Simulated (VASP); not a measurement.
# Ga14SiN16 (a cell with a defect) in VASP: notebook

Runs on Ga14SiN16 (a cell with a defect). Level: PBE. Tasks: single point.

All numbers are computed with VASP 6.6.1; they aren't measurements. Logs are shortened: lines on timing, memory, paths and dates and some standing lists are left out, and cuts for length are marked.

### Step 1. The cell of the first run

The cell holds a defect, 31 atoms: a = 6.437 Å, b = 6.437 Å, c = 10.487 Å, α = 90.00°, β = 90.00°, γ = 120.00°.

### Step 2. Single point, PBE

Contents of INCAR:

```
PREC = Accurate
ENCUT = 520
EDIFF = 1E-6
ISMEAR = -1
SIGMA = 0.01
LREAL = Auto
LASPH = True
NELM = 60
ALGO = Normal
ISIF = 2
LWAVE = False
LCHARG = False
GGA = PE
NBANDS = 154
NELECT = 268.0
```

Contents of KPOINTS:

```
Automatic mesh
0
Gamma
  1 1 1
  0.25 0.25 0.25
```

Contents of POSCAR:

```
Ga14SiN16
1.0
    6.4372426918      0.0000000000      0.0000000000
   -3.2186213459      5.5748157015      0.0000000000
    0.0000000000      0.0000000000     10.4870679887
Si Ga N
1 14 16
Direct
    0.3320342117      0.1660376398      0.2555637507
    0.1639939690      0.3287479204      0.4912926867
    0.3445208974      0.1705336515      0.7435550800
    0.1675784860      0.3331852363      1.0002663536
    0.3409465958      0.6692786661      0.2537435202
    0.1620083142      0.8363438507      0.4914418020
    0.3367495576      0.6668274101      0.7445429563
    0.1678589031      0.8380452332      1.0002636988
    0.8277104414      0.1600269047      0.2624746662
    0.8355907827      0.1712205660      0.7426778977
    0.6635928411      0.3329080336      0.9959564966
    0.8271813570      0.6616458547      0.2620349745
    0.6779358693      0.8417408604      0.4959846170
    0.8348055003      0.6606223855      0.7430014603
    0.6690161960      0.8360759171      1.0001303768
    0.3138159062      0.1579560637      0.4164230946
    0.1790997154      0.3251955513      0.1909666225
    0.3297949053      0.1664985311      0.9384721202
    0.1722682521      0.3332327688      0.6857861098
    0.3364863969      0.6696383896      0.4386384495
    0.1819032083      0.8552551804      0.1907603088
    0.3331786183      0.6677216687      0.9390434468
    0.1713562982      0.8362854628      0.6866768335
    0.8362050251      0.1687255351      0.4402084997
    0.6403920814      0.3167167683      0.1898355931
    0.8367429675      0.1682523536      0.9416145730
    0.6711981422      0.3338224333      0.7043112959
    0.8350222657      0.6739734579      0.4387876515
    0.6676097558      0.8321149480      0.1870656496
    0.8363587547      0.6702909461      0.9421028103
    0.6711533489      0.8344971601      0.6899195081
```

Potentials or basis: VASP PAW PBE potentials, release 64 (Si, Ga_d, N).

Command:

```bash
cat potpaw_PBE.64/Si/POTCAR potpaw_PBE.64/Ga_d/POTCAR potpaw_PBE.64/N/POTCAR > POTCAR
mpirun -np 1 vasp_std > vasp.out
```

OUTCAR:

```text
PREC = Accurate
   ENCUT = 520
   EDIFF = 1E-6
   ISMEAR = -1
   LREAL = Auto
   LASPH = True
   NELM = 60
   ISIF = 2
   GGA = PE
   NELECT = 268.0

 ion  position               nearest neighbor table
   1  0.332  0.166  0.256-  16 1.69  25 1.85  21 1.86  17 1.87
   2  0.164  0.329  0.491-  24 1.90  16 1.95  20 1.98  19 2.04
   3  0.345  0.171  0.744-  27 1.87  23 1.96  19 1.96  18 2.05
   4  0.168  0.333  0.000-  26 1.94  18 1.94  22 1.97  17 2.00
   5  0.341  0.669  0.254-  20 1.94  29 1.95  17 2.03  21 2.04
   6  0.162  0.836  0.491-  28 1.90  16 1.96  20 1.98  23 2.05
   7  0.337  0.667  0.745-  31 1.95  19 1.96  23 1.96  22 2.04
   8  0.168  0.838  0.000-  18 1.94  30 1.95  22 1.98  21 2.00
   9  0.828  0.160  0.262-  24 1.86  29 1.99  25 2.07  17 2.10
  10  0.836  0.171  0.743-  27 1.87  31 1.96  19 1.97  26 2.09
  11  0.664  0.333  0.996-  18 1.96  30 1.96  26 1.97  25 2.04
  12  0.827  0.662  0.262-  28 1.85  29 2.00  25 2.07  21 2.12
  13  0.678  0.842  0.496-  28 1.91  24 1.91  20 2.00  31 2.03
  14  0.835  0.661  0.743-  27 1.87  31 1.96  23 1.97  30 2.09
  15  0.669  0.836  0.000-  26 1.95  30 1.95  29 1.96  22 1.98
  16  0.314  0.158  0.416-   1 1.69   2 1.95   6 1.96
  17  0.179  0.325  0.191-   1 1.87   4 2.00   5 2.03   9 2.10
  18  0.330  0.166  0.938-   8 1.94   4 1.94  11 1.96   3 2.05
  19  0.172  0.333  0.686-   7 1.96   3 1.96  10 1.97   2 2.04
  20  0.336  0.670  0.439-   5 1.94   2 1.98   6 1.98  13 2.00
  21  0.182  0.855  0.191-   1 1.86   8 2.00   5 2.04  12 2.12
  22  0.333  0.668  0.939-   4 1.97   8 1.98  15 1.98   7 2.04
  23  0.171  0.836  0.687-   3 1.96   7 1.96  14 1.97   6 2.05
  24  0.836  0.169  0.440-   9 1.86   2 1.90  13 1.91
  25  0.640  0.317  0.190-   1 1.85  11 2.04   9 2.07  12 2.07
  26  0.837  0.168  0.942-   4 1.94  15 1.95  11 1.97  10 2.09
  27  0.671  0.334  0.704-  14 1.87  10 1.87   3 1.87
  28  0.835  0.674  0.439-  12 1.85   6 1.90  13 1.91
  29  0.668  0.832  0.187-   5 1.95  15 1.96   9 1.99  12 2.00
  30  0.836  0.670  0.942-   8 1.95  15 1.95  11 1.96  14 2.09
  31  0.671  0.834  0.690-   7 1.95  10 1.96  14 1.96  13 2.03

  LATTYP: Found a hexagonal cell.
 ALAT       =     6.4372426918
 C/A-ratio  =     1.6291242215

  Lattice vectors:

 A1 = (   6.4372426918,   0.0000000000,   0.0000000000)
 A2 = (  -3.2186213459,   5.5748157015,   0.0000000000)
 A3 = (   0.0000000000,   0.0000000000,  10.4870679887)

Analysis of symmetry for initial positions (statically):
=====================================================================
 Subroutine PRICEL returns:
 Original cell was already a primitive cell.

 Routine SETGRP: Setting up the symmetry group for a
 hexagonal supercell.

 Subroutine GETGRP returns: Found  1 space group operations
[... 163 lines left out ...]
   ISYM   =      2    0-nonsym 1-usesym 2-fastsym
   POTIM  = 0.5000    time-step for ionic-motion
   TEBEG  =    0.0;   TEEND  =   0.0 temperature during run
   PSTRESS=    0.0 pullay stress
   NELECT =     268.0000    total number of electrons
   NUPDOWN=      -1.0000    fix difference up-down
   EMIN   =  10.00;   EMAX   =-10.00  energy-range for DOS
   EFERMI =   0.00;   METHOD = LEGACY
   ISMEAR =    -1;   SIGMA  =   0.01  broadening in eV -4-tet -1-fermi 0-gaus
   EFERMI_NEDOS =   21; number of points for ismear=-14 and -15
   IALGO  =     38    algorithm
   IMIX   =      4    mixing-type and parameters
     AMIX     =   0.40;   BMIX     =  1.00
     AMIX_MAG =   1.60;   BMIX_MAG =  1.00
  volume/ion in A,a.u.               =      12.14        81.93
  Fermi-wavevector in a.u.,A,eV,Ry     =   1.461924  2.762637 29.078686  2.137223
  Thomas-Fermi vector in A             =   2.578199
   LORBIT       =      0    0 simple, 1 ext, 2 COOP (PROOUT), +10 PAW based schemes
   GGA     = PE    functional components
   LHFCALC =     F    Hartree Fock is set to
   AEXX    =    0.0000 exact exchange contribution
   IVDW    =     0    specifies the selected vdW correction
   LEPSILON=     F    determine dielectric tensor
   LRPA    =     F    only Hartree local field effects (RPA)
 non-spin polarized calculation
  energy-cutoff  :      520.00
  volume of cell :      376.34
 maximum number of plane-waves:     10144
   NGX = 23   NGY = 23   NGZ = 39

 number of electron     267.9999985 magnetization

 Free energy of the ion-electron system (eV)
  ---------------------------------------------------
  ext. energy  EPLUGINS =         0.00000000
  ---------------------------------------------------
  free energy    TOTEN  =      -182.59100142 eV

  energy without entropy =     -182.59100142  energy(sigma->0) =     -182.59100142

 E-fermi :   5.9378     XC(G=0): -11.2829

 val. band max:        5.7009218252   @ k =   0.5000   0.2500   0.2500
 cond. band min:       8.3170194099   @ k =   0.5000  -0.2500   0.2500
 fundamental gap:      2.6160975847
 Fermi energy:         5.9377947499

 k-point     1 :       0.2500    0.2500    0.2500
  band No.  band energies     occupation
      1     -11.2308      2.00000
      2     -10.8726      2.00000
      3     -10.7741      2.00000
      4     -10.7229      2.00000
      5     -10.6473      2.00000
      6     -10.5830      2.00000
[... 883 lines left out ...]
    145      10.4008      0.00000
    146      10.6621      0.00000
 [bands above 146 left out]

------------------------ aborting loop because EDIFF is reached ----------------------------------------

  FORCE on cell =-STRESS in cart. coord.  units (eV):
  Direction    XX          YY          ZZ          XY          YZ          ZX
  --------------------------------------------------------------------------------------
  -------------------------------------------------------------------------------------
  Total       10.3766598     10.1601704     17.4030098      0.1400914      0.4658010      0.7974279
  in kB       44.1757245     43.2540814     74.0884425      0.5963999      1.9830174      3.3948259
  external PRESSURE =      53.8394161 kB  Pullay stress =       0.0000000 kB

 VOLUME and BASIS-vectors are now :
 -----------------------------------------------------------------------------
  energy-cutoff  :      520.00
  volume of cell :      376.34
      direct lattice vectors                 reciprocal lattice vectors
     6.437242692  0.000000000  0.000000000     0.155346015  0.089689064  0.000000000
    -3.218621346  5.574815702  0.000000000     0.000000000  0.179378127  0.000000000
     0.000000000  0.000000000 10.487067989     0.000000000  0.000000000  0.095355537

 POSITION                                       TOTAL-FORCE (eV/Angst)
 -----------------------------------------------------------------------------------
      1.60297      0.92563      2.68011         0.032428     -0.068848     -0.028400
     -0.00245      1.83271      5.15222        -0.009803     -0.026847      0.005945
      1.66888      0.95069      7.79771        -0.035193      0.062206     -0.025118
      0.00635      1.85745      0.00279         0.050699     -0.030693     -0.021023
      0.04060      3.73111      2.66103        -0.063042      0.062122      0.035351
     -1.64899      4.66246      5.15378         0.001400     -0.019070     -0.021345
[... 23 lines left out ...]
      3.22643      3.73675      9.87990         0.022299      0.003621      0.011202
      1.63445      4.65217      7.23523         0.007254     -0.012396      0.075448
 -----------------------------------------------------------------------------------
    total drift:                               -0.003523     -0.003241     -0.004918

  FREE ENERGIE OF THE ION-ELECTRON SYSTEM (eV)
  ---------------------------------------------------
  free  energy   TOTEN  =      -182.5910014195 eV

  energy  without entropy=     -182.5910014194  energy(sigma->0) =     -182.59100142
```

OSZICAR:

```text
N       E                     dE             d eps       ncg     rms          rms(c)
DAV:   1     0.470132566149E+04    0.47013E+04   -0.10346E+05  1960   0.312E+03
DAV:   2     0.110359188551E+04   -0.35977E+04   -0.34241E+04  1848   0.940E+02
DAV:   3    -0.461076362893E+02   -0.11497E+04   -0.10955E+04  2312   0.321E+02
[... 12 lines left out ...]
DAV:  16    -0.182590993167E+03   -0.44663E-06   -0.21692E-04  2360   0.121E-01    0.253E-02
DAV:  17    -0.182590999657E+03   -0.64903E-05   -0.10517E-04  2528   0.725E-02    0.108E-02
DAV:  18    -0.182591000453E+03   -0.79566E-06   -0.23342E-05  2480   0.635E-02    0.676E-03
DAV:  19    -0.182591001204E+03   -0.75164E-06   -0.15654E-05  2128   0.396E-02    0.473E-03
DAV:  20    -0.182591001419E+03   -0.21526E-06   -0.41101E-06  1632   0.115E-02
   1 F= -.18259100E+03 E0= -.18259100E+03  d E =-.105756E-10
```

It took 13 min on 1 thread of AMD EPYC 7R13 (Zen 3), shared host; peak memory 0.54 GiB.

Results:

```yaml
Free_energy: -182.5910 eV
Largest_force: 0.184 eV/Å
```

Forces in eV/Å, atoms in the order of the input:
```
Si   0.032 -0.069 -0.028
Ga  -0.010 -0.027  0.006
Ga  -0.035  0.062 -0.025
Ga   0.051 -0.031 -0.021
Ga  -0.063  0.062  0.035
Ga   0.001 -0.019 -0.021
Ga  -0.035  0.036 -0.008
Ga   0.043 -0.027 -0.009
Ga  -0.065  0.045  0.090
Ga  -0.051  0.032 -0.009
Ga   0.058 -0.024 -0.013
Ga  -0.044  0.042 -0.022
Ga   0.013  0.010 -0.011
Ga  -0.065  0.004 -0.044
Ga   0.057 -0.030  0.001
N    0.043  0.003  0.053
N    0.093 -0.064 -0.056
N    0.003 -0.015 -0.017
N    0.015 -0.013  0.036
N   -0.017  0.005 -0.034
N   -0.126 -0.060 -0.014
N   -0.016  0.002 -0.003
N    0.013  0.002 -0.083
N    0.013 -0.030 -0.073
N   -0.054  0.174  0.027
N    0.007  0.000  0.051
N   -0.038  0.013  0.022
N    0.142 -0.053  0.103
N    0.003 -0.022 -0.020
N    0.022  0.004  0.011
N    0.007 -0.012  0.075
```

Levels at points of the mesh, in eV from the Fermi level:
```tsv
k point	band 132	band 133	band 134	band 135	band 136	band 137
(0.25, 0.25, 0.25)	-1.29	-0.75	-0.25	2.39	2.98	3.18
```

Caveat: the k points lie up to 1.13 Å⁻¹ apart; the cell carries a net charge on a neutralising background, which shifts energy and pressure; the cell is charged against a uniform background, so pressure and absolute levels hang on convention.

### Step 3. Single point, PBE

Contents of INCAR:

```
SYSTEM = Ga14SiN16
PREC     = Accurate       ! precision mode
ENCUT    = 520            ! plane-wave cutoff, eV
EDIFF    = 1E-7           ! SCF threshold, eV
ISMEAR   = -1             ! smearing method
SIGMA    = 0.01           ! smearing width, eV
LREAL    = Auto         
LASPH    = .TRUE.         ! aspherical terms in the spheres
NELM     = 80             ! most SCF steps
ALGO     = Normal         ! electronic algorithm
ISIF     = 2              ! what is computed and relaxed
LWAVE    = .FALSE.        ! write WAVECAR
LCHARG   = .FALSE.        ! write CHGCAR
GGA      = PE             ! functional
NBANDS   = 154            ! bands
```

KPOINTS is that of step 2.

Contents of POSCAR:

```
Ga14SiN16
1.0
    6.4372426918      0.0000000000      0.0000000000
   -3.2186213459      5.5748157015      0.0000000000
    0.0000000000      0.0000000000     10.4870679887
Si Ga N
1 14 16
Direct
    0.3293746769      0.1647883444      0.2537057590
    0.1747016484      0.3351872181      0.4979197401
    0.3456249256      0.1715268264      0.7445086446
    0.1685072958      0.3332036992      0.9981847396
    0.3371129651      0.6672458359      0.2512055066
    0.1662084037      0.8445017421      0.4955397581
    0.3329955208      0.6666793947      0.7493407904
    0.1682073675      0.8389656666      0.9992586363
    0.8289822631      0.1546544273      0.2522885620
    0.8395071136      0.1692185689      0.7457503811
    0.6647987449      0.3323139677      0.9969530469
    0.8260100878      0.6607831287      0.2542306647
    0.6490708798      0.8224068726      0.5066834349
    0.8389848507      0.6661592080      0.7466152261
    0.6660074348      0.8330016794      0.9973188574
    0.3160612994      0.1640966414      0.4170668562
    0.1769693962      0.3224490661      0.1904655767
    0.3339859246      0.1684227538      0.9372181843
    0.1740648211      0.3347118404      0.6866340089
    0.3243288249      0.6660310496      0.4376092514
    0.1787293165      0.8542715091      0.1920002859
    0.3308789057      0.6671016124      0.9399462844
    0.1724055035      0.8387910556      0.6859312189
    0.8482809165      0.1372668901      0.4354350290
    0.6423184790      0.3150732761      0.1931446029
    0.8356159410      0.1676100471      0.9408874010
    0.6777889000      0.3371196447      0.7003961434
    0.8344642093      0.6933645532      0.4356086605
    0.6639533551      0.8272277980      0.1855500465
    0.8358943301      0.6680303307      0.9413259644
    0.6671897303      0.8321155777      0.6926610490
```

Potentials or basis: VASP PAW PBE potentials, release 64 (Si, Ga_d, N).

Command:

```bash
cat potpaw_PBE.64/Si/POTCAR potpaw_PBE.64/Ga_d/POTCAR potpaw_PBE.64/N/POTCAR > POTCAR
mpirun -np 1 vasp_std > vasp.out
```

Run time: 19 min. Hardware: 1 thread of AMD EPYC 7R13 (Zen 3), shared host; peak memory 0.55 GiB.

It converged, with:

```yaml
Free_energy: -192.9172 eV
Pressure: -2.7 GPa
Largest_force: 0.296 eV/Å
Band_gap_on_the_k_mesh: 0.08 eV
```

Forces on the atoms (eV/Å):
```
Si   0.054 -0.038 -0.218
Ga  -0.162 -0.083  0.009
Ga  -0.053  0.043 -0.004
Ga   0.030 -0.038 -0.034
Ga  -0.016  0.050  0.019
Ga   0.123 -0.131  0.072
Ga  -0.047  0.031  0.005
Ga   0.061 -0.033 -0.019
Ga  -0.082  0.025  0.168
Ga  -0.042  0.010  0.036
Ga   0.065 -0.017 -0.010
Ga  -0.073  0.066 -0.097
Ga  -0.006  0.161 -0.030
Ga  -0.055  0.042 -0.012
Ga   0.053 -0.005  0.022
N    0.156 -0.209  0.139
N    0.118 -0.060  0.003
N    0.006 -0.037 -0.012
N    0.032 -0.024 -0.001
N   -0.038  0.037 -0.040
N   -0.156 -0.024  0.002
N   -0.019  0.001 -0.004
N   -0.002  0.002 -0.076
N   -0.101 -0.037 -0.066
N   -0.075  0.164  0.029
N    0.039 -0.013  0.016
N   -0.040 -0.025 -0.005
N    0.215  0.129  0.090
N   -0.010 -0.009 -0.009
N    0.000  0.018  0.004
N    0.024  0.001  0.023
```

Stress tensor (GPa, compression positive):
```
-3.63  0.40  0.48
 0.40 -4.07  0.46
 0.48  0.46 -0.42
```

Levels at points of the mesh, in eV from the valence-band top:
```tsv
k point	band 130	band 131	band 132	band 133	band 134	band 135	band 136	band 137
(0.25, 0.25, 0.25)	-0.96	-0.86	-0.49	-0.05	0.16	3.71	4.24	4.53
```

Caveat: the k points lie up to 1.13 Å⁻¹ apart.

### Step 4. Single point, PBE, collinear spin

Contents of INCAR:

```
PREC     = Accurate       # precision mode
ENCUT    = 520            # plane-wave cutoff, eV
EDIFF    = 1E-6           # SCF threshold, eV
ISMEAR   = 0              # smearing method
SIGMA    = 0.01           # smearing width, eV
LREAL    = Auto         
LASPH    = True           # aspherical terms in the spheres
NELM     = 150            # most SCF steps
ALGO     = Normal         # electronic algorithm
ISIF     = 2              # what is computed and relaxed
LWAVE    = False          # write WAVECAR
LCHARG   = False          # write CHGCAR
ISPIN    = 2              # spin polarisation
MAGMOM   = 0 0 0 0 0 0 0 0 0 0 0 0 0 0 0 0.04 0 0 0 0 0 0 0 0.44 0.01 0 0.03 0.3 0 0 0 # initial moments
LORBIT   = 11             # projections on sites
NUPDOWN  = 1.0            # fixed moment
GGA      = PE             # functional
NELECT   = 267.0        
NBANDS   = 158            # bands
```

KPOINTS is that of step 3.

Contents of POSCAR:

```
Ga14SiN16
1.0
    6.4372426888      0.0000000007      0.0000000000
   -3.2186213488      5.5748157007      0.0000000000
    0.0000000000      0.0000000000     10.4870679900
Si Ga N
1 14 16
Direct
    0.3313082711      0.1679831233      0.2552712111
    0.1724444549      0.3346615090      0.4958581739
    0.3474746339      0.1737194024      0.7442547598
    0.1680510999      0.3348572184      0.9990268005
    0.3393067097      0.6706502358      0.2524297187
    0.1677346433      0.8450548883      0.4948470627
    0.3342629844      0.6679600808      0.7471412203
    0.1681280902      0.8407356038      0.9994253811
    0.8287423195      0.1601907192      0.2548168111
    0.8359127043      0.1725902660      0.7446466814
    0.6645027828      0.3349026507      0.9959645858
    0.8281514353      0.6653296418      0.2565660277
    0.6611219129      0.8305412980      0.5029095904
    0.8354083000      0.6617261194      0.7446563331
    0.6676617199      0.8364647724      0.9981764323
    0.3171733986      0.1640599445      0.4173833849
    0.1781552485      0.3261314824      0.1911167851
    0.3320229575      0.1695087072      0.9383130825
    0.1725933427      0.3349484670      0.6863232383
    0.3304025440      0.6694036668      0.4381059035
    0.1812752009      0.8577922801      0.1914693271
    0.3319598666      0.6692101638      0.9395537488
    0.1716020665      0.8391168317      0.6866294926
    0.8433447311      0.1524274619      0.4362497988
    0.6422330047      0.3192279890      0.1917786092
    0.8363876289      0.1698114490      0.9416472710
    0.6737258121      0.3360478361      0.6989421531
    0.8397879310      0.6912329302      0.4357544839
    0.6655928450      0.8319941121      0.1860697811
    0.8363692412      0.6713376475      0.9418820814
    0.6689175551      0.8344106799      0.6913234601
```

Command:

```bash
cat potpaw_PBE.64/Si/POTCAR potpaw_PBE.64/Ga_d/POTCAR potpaw_PBE.64/N/POTCAR > POTCAR
mpirun -np 1 vasp_std > vasp.out
```

It took 29 min on 1 thread of AMD EPYC 7R13 (Zen 3), shared host; peak memory 0.83 GiB.

The run converged. Its results:

```
Free energy                                           : -188.1695 eV
Largest force                                         : 0.265 eV/Å
Net moment                                            : 1.00 μB per cell
Site moments                                          : Si -0.00; Ga -0.00, +0.00, -0.01 (each value once); N +0.05, +0.00, -0.00, +0.33, +0.01, +0.04, +0.27 (each value once) μB
Valence electrons inside the program's atomic spheres : Si 1.57; Ga 11.83, 11.86, 11.84, 11.79, 11.81, 11.78, 11.80, 11.77, 11.88, 11.85 (each value once); N 3.77, 3.72, 3.73, 3.71, 3.66, 3.68 (each value once)
```

Forces in eV/Å, atoms in the order of the input:
```
Si   0.036 -0.041 -0.081
Ga  -0.145 -0.126 -0.070
Ga  -0.100  0.032 -0.022
Ga   0.058 -0.023 -0.001
Ga  -0.053  0.054  0.044
Ga   0.090 -0.052 -0.013
Ga  -0.036  0.027 -0.006
Ga   0.064 -0.024  0.006
Ga  -0.078  0.021  0.253
Ga  -0.005  0.009 -0.032
Ga   0.051 -0.027  0.019
Ga  -0.055  0.038 -0.060
Ga   0.033  0.190 -0.108
Ga  -0.063  0.060 -0.024
Ga   0.046 -0.030  0.024
N    0.119 -0.098  0.069
N    0.124 -0.055 -0.066
N    0.016 -0.019 -0.045
N    0.027 -0.017  0.055
N   -0.026  0.025 -0.010
N   -0.143 -0.060 -0.016
N   -0.017  0.003 -0.004
N    0.004  0.003 -0.068
N    0.007 -0.071 -0.046
N   -0.067  0.174 -0.002
N    0.002 -0.001  0.023
N   -0.017  0.028  0.013
N    0.076  0.016  0.120
N    0.017 -0.013 -0.037
N    0.015 -0.010 -0.007
N    0.024 -0.013  0.089
```

Caveat: the k points lie up to 1.13 Å⁻¹ apart; the cell carries a net charge on a neutralising background, which shifts energy and pressure; the cell is charged against a uniform background, so pressure and absolute levels hang on convention; the total moment is fixed, so each spin has its own Fermi level.
